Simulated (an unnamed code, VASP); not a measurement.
# CoSi2: VASP beside the unnamed code

One calculation is typed for both programs; each brings its own data sets. How far apart do they land? The cell is taken from a series of runs on this material, whose earlier steps may have relaxed, scaled, displaced or heated it; both programs get it as it stands.

Calculated with the unnamed code; plane waves, with VASP 6.6.1 beside it; PBEsol.

### Step 1. The starting structure

The structure is trigonal, space group R-3m (No. 166). The conventional cell has a = 3.644 Å, b = 3.644 Å, c = 9.464 Å, α = 90.00°, β = 90.00°, γ = 120.00°. Nearest to Si lie 4 Co at 2.27 to 2.31 Å. Co has 8 Si at 2.27 to 2.31 Å nearest. Farther neighbours are not listed.

### Step 2. The unnamed code: zone-centre phonons, PBEsol

The unnamed code runs on its PAW soft_1 files.

Second derivatives magnify differences that forces hide, and they need a tight electronic threshold.

input.yaml reads:

```yaml
crystal:
  lattice:
    - [0.1036032433, 2.6801900165, 2.6801900165]
    - [2.6801900165, 0.1036032433, 2.6801900165]
    - [2.6801900165, 2.6801900165, 0.1036032433]
  atoms:
    - { symbol: Si, position: [0.2443116314, 0.2443116314, 0.2443116314] }
    - { symbol: Si, position: [0.7556883686, 0.7556883686, 0.7556883686] }
    - { symbol: Co, position: [0.0, 0.0, 0.0] }
kpoints:
  mp_grid: { grid: [16, 16, 16] }
hamiltonian:
  xc: pbesol
  pseudopotentials: { kind: paw, paw: { folder: soft_1 }, xc_functional: pbe }
scf:
  occupations: { method: methfessel_paxton, width: 0.2 }
output:
  eigenvalues: true
phonons:
  method: dfpt
```

Run with:

```console
$ dft run input.yaml --threads 4 --pin off --max-ram 10240MiB --backend cpu --events-out ev --progress --plain --runs-dir out
```

Numbers of over 12 decimals in the logs are rounded to 6 here.

The log of the run:

```text
Engine: dft, x86_64-unknown-linux-gnu
Pseudopotentials: kind: paw
Pseudopotential: Si, paw, valence charge 4, recommended cutoff 420 eV (normal), soft_1/Si.paw
Pseudopotential: Co, paw, valence charge 17, recommended cutoff 420 eV (normal), soft_1/Co.paw
Functional definition: PBEsol
  exchange = pbesol_x
  correlation = pbesol_c
Crystal: 3 atoms, lattice volume = 36.274 Å³
Basis set: ecut = 420 eV, 689 PW (Γ), exchange–correlation on 54×54×54 points (8 copies of the dense FFT grid, shifted against one another)
Bands: 17, of which v1, the nominal top of the filled ones, is band 13 counted from 1 (12 counted from 0)
Symmetry: 12 space group operations
k-points: 1098 of 4096 (irreducible under 2 space group operations, time reversal used)
Non-local potential: Si, projectors of the file, l = 0: 2, l = 1: 2, l = 2: 1
Non-local potential: Co, projectors of the file, l = 0: 3, l = 1: 2, l = 2: 3, l = 3: 1
PAW form: soft (Blöchl's): semilocal exchange-correlation on the pseudo side does not see the compensation charge
PAW frozen core: Si, regenerated for the run's functional, and the local potential with it (the file was generated under x = pbe(κ = 0.804, μ = 0.219515), c = pbe(β = 0.066725))
PAW frozen core: Co, regenerated for the run's functional, and the local potential with it (the file was generated under x = pbe(κ = 0.804, μ = 0.219515), c = pbe(β = 0.066725))
PAW one-centre angular grid: Si, 110 points (default); XC on 64 Gauss nodes
PAW one-centre angular grid: Co, 590 points (default); XC on 64 Gauss nodes
Initial density: superposition of atomic densities (chi_scale 0.1, normalization cell, long waves kept (reshape's long-wave potential 0.00 eV rms))
Initial wavefunctions: pseudopotential atomic-orbital guess
Functional: x = pbesol(κ = 0.804, μ = 0.123457), c = pbesol(β = 0.046)
SCF iter   1: F=—  HF=-6338.833533 eV  |F-HF|=—  |Δ(HF+E_count)|=         —  Δρ=1.35e-1  dr2=7.45e0  ethr=3.10e-3  ⟨swp⟩=5.1  Hψ=95808  notcnv=0
preconditioner: auto → Kerker (q_TF=auto, 2.564 Å⁻¹)  [metal: Δε(μ)=0.022 eV  Ē_g=9.123 eV  σ=0.200 eV  W_gap=0.09  n_scr=14 (ndim 8)  ℏωp=25.4 eV  f_vac=0.000  D(μ)=0.79/eV (n_scr^D=0)]
SCF iter   2: F=—  HF=-6338.132167 eV  |F-HF|=—  |Δ(HF+E_count)|=   7.01e-1  S|Δr|=    0.00e0  Δρ=5.92e-2  dr2=1.96e0  ethr=3.10e-3  ⟨swp⟩=2.8  Hψ=39307  notcnv=0  defer=205
SCF iter   3: F=—  HF=-6337.676037 eV  |F-HF|=—  |Δ(HF+E_count)|=   4.56e-1  S|Δr|=    0.00e0  Δρ=2.10e-2  dr2=2.20e-1  ethr=3.10e-3  ⟨swp⟩=2.1  Hψ=32431  notcnv=0  defer=205
SCF iter   4: F=—  HF=-6337.648948 eV  |F-HF|=—  |Δ(HF+E_count)|=   2.71e-2  S|Δr|=    0.00e0  Δρ=9.79e-3  dr2=2.48e-2  ethr=8.80e-4  ⟨swp⟩=1.1  Hψ=27543  notcnv=0  defer=193
SCF iter   5: F=—  HF=-6337.648270 eV  |F-HF|=—  |Δ(HF+E_count)|=   6.78e-4  S|Δr|=    0.00e0  Δρ=3.47e-3  dr2=5.46e-3  ethr=9.93e-5  ⟨swp⟩=1.1  Hψ=19329  notcnv=0  defer=186
SCF iter   6: F=—  HF=-6337.647498 eV  |F-HF|=—  |Δ(HF+E_count)|=   7.72e-4  S|Δr|=    0.00e0  Δρ=9.47e-4  dr2=5.03e-4  ethr=2.18e-5  ⟨swp⟩=1.0  Hψ=18590  notcnv=0  defer=186
SCF iter   7: F=—  HF=-6337.647460 eV  |F-HF|=—  |Δ(HF+E_count)|=   3.78e-5  S|Δr|=    0.00e0  Δρ=1.38e-4  dr2=1.13e-5  ethr=2.01e-6  ⟨swp⟩=2.1  Hψ=27873  notcnv=0  defer=186
SCF iter   8: F=—  HF=-6337.647462 eV  |F-HF|=—  |Δ(HF+E_count)|=   1.77e-6  S|Δr|=    0.00e0  Δρ=1.71e-5  dr2=1.30e-7  ethr=4.51e-8  ⟨swp⟩=2.1  Hψ=23649  notcnv=0  defer=186
SCF iter   9: F=—  HF=-6337.647461 eV  |F-HF|=—  |Δ(HF+E_count)|=   9.92e-7  S|Δr|=    0.00e0  Δρ=4.40e-6  dr2=5.58e-9  ethr=5.22e-10  ⟨swp⟩=2.0  Hψ=27726  notcnv=0  defer=186
SCF iter  10: F=—  HF=-6337.647461 eV  |F-HF|=—  |Δ(HF+E_count)|=  5.38e-10  S|Δr|=    0.00e0  Δρ=4.79e-7  dr2=8.62e-11  ethr=2.23e-11  ⟨swp⟩=2.2  Hψ=29418  notcnv=0  defer=186
SCF iter  11: F=-6337.647461 eV  HF=-6337.647461 eV  |F-HF|=0.00e0  |Δ(HF+E_count)|=  3.09e-11  S|Δr|=    0.00e0  Δρ=8.61e-8  dr2=2.37e-12  ethr=1.00e-12  ⟨swp⟩=6.8  Hψ=87477  notcnv=0
SCF 1 converged in 11 iterations: F = -6337.647461 eV  dr2 = 2.37e-12
  greatest PAW one-centre occupation: 1.001 electrons in one spin orbital (limit 2), on the Co atom at site 2 (counted from 0), in its partial waves of l = 1
DFPT response loops at Γ: preconditioner auto → Kerker (q_TF=auto, 2.564 Å⁻¹) (partly filled bands, converged f_vac=0.000); β = 1.00, the filter's whole step (`scf.mixing.beta` (0.50) is not read by the response loops under this deck's `scf.mixing.preconditioner`; to damp them name `kerker` or `kerker_dos`, under which they read `scf.mixing.beta`, and type it under 1.00, their step now; both keys bind the ground state too); Broyden in place of MSR1
SCF converged after 11 iterations
Stability not checked: this state was not tested for a lower state beside it, because cold or Methfessel-Paxton smearing, or corrected tetrahedra, fill the levels in a way that the test cannot read (fill_not_monotonic; see scf.lower_state_search)
Free energy (F): -6337.647461 eV
Harris-Foulkes:  -6337.647461 eV  (|F-HF|=0.00e0)
Internal energy: -6337.647662 eV  (E = F + TS)
E sigma→0 (E₀):  -6337.647511 eV
Entropy (-TS):   0.000201 eV (0.067 meV/atom)
Fermi energy:    13.729483 eV
--- Per-component energies (eV) ---
  E_band       = -265.706925
  E_kinetic    = 388.311354
  E_local      = -3844.637537  (includes V_loc(G=0)·N_el)
  E_nonlocal   = 482.067971
  E_hartree    = 1746.785476
  E_xc         = -209.846577
  E_vxc        = -222.518555  (∫ρ·V_xc dr)
  E_paw        = -2537.039891  (= ΣΔE_a)
  E_vpaw       = -562.501204  (= ΣTr[D̂ρ^β])
  E_aug_tail   = 0.000036  (compensation charges beyond the density's cutoff)
  E_ewald      = -2363.540036
  E_core_change = 0.251541  (= ΣΔE_core)
  E_smearing   = 0.000201  (= −TS)
  E_closure    = -0.000000  (closes the sum)
  Σ components = -6337.647461   (vs F -6337.647461, Δ=0.00e0)
--- Band table (eV; the first three rows and the last of 1098) ---
  k-point 0: bands = [... 9 lower, 11.6291, 14.6920, 16.7401, 17.0050, 17.5221, 17.5221, 17.5689, 17.5689]
  k-point 1: bands = [... 9 lower, 11.6110, 14.7689, 16.0215, 16.5806, 16.9740, 17.5481, 18.1471, 18.6927]
  k-point 2: bands = [... 9 lower, 11.5672, 14.7767, 14.9639, 16.2314, 16.4372, 18.0201, 18.3467, 18.8902]
  k-point 1097: bands = [... 9 lower, 11.8574, 11.8574, 13.4377, 13.4377, 17.2633, 17.7234, 17.7234, 18.9077]
--- Phonons (Γ-DFPT): 2 representative perturbations + reference, on 1098 of 4096 k-points (Σ response iterations 6) ---
  k mesh reduced under 2 symmetry operations, with k and −k counted as one. Each operation leaves every solved perturbation unchanged. A smaller set is not used because it would not reduce the number of displacements times k-points to solve
  ASR residual: 2.462e-5 → 0.000e0 eV/Å²; symmetrization residual: 4.137e-7 eV/Å²
  ASR residual per site (eV/Å²): 1.92e-5 1.92e-5 2.46e-5
  Γ frequencies (cm⁻¹): 0.00 0.00 0.00 343.07 343.47 373.07 373.07 373.40 373.40
  non-analytic LO–TO correction: not included (Born effective charges unavailable; polar crystals: no LO–TO splitting at Γ)
```

It took 2.5 min on 4 threads of Intel Xeon at 2.50GHz (Skylake/Cascade Lake), shared host; peak memory 2.1 GiB.

The column dr2 measures how far the density is from self-consistency, as an energy; F and HF (Harris–Foulkes) agree once it is small.

(Continued in part 2 of 2.)

[Lines on the potential files, build, host, timing and source positions are cut from VASP's logs without a mark.]

[Logs are printed without paths, hosts, clocks, repeated set-up lines and the standing remarks that a program may print on its own settings, such as how far it seeks lower states.]

[Hosts, paths, dates, database ids (printed as entryN), source tags and the programs' standing remarks are cut or masked in the printed files.]

[VASP runs that did not converge can be left out without a line of their own.]
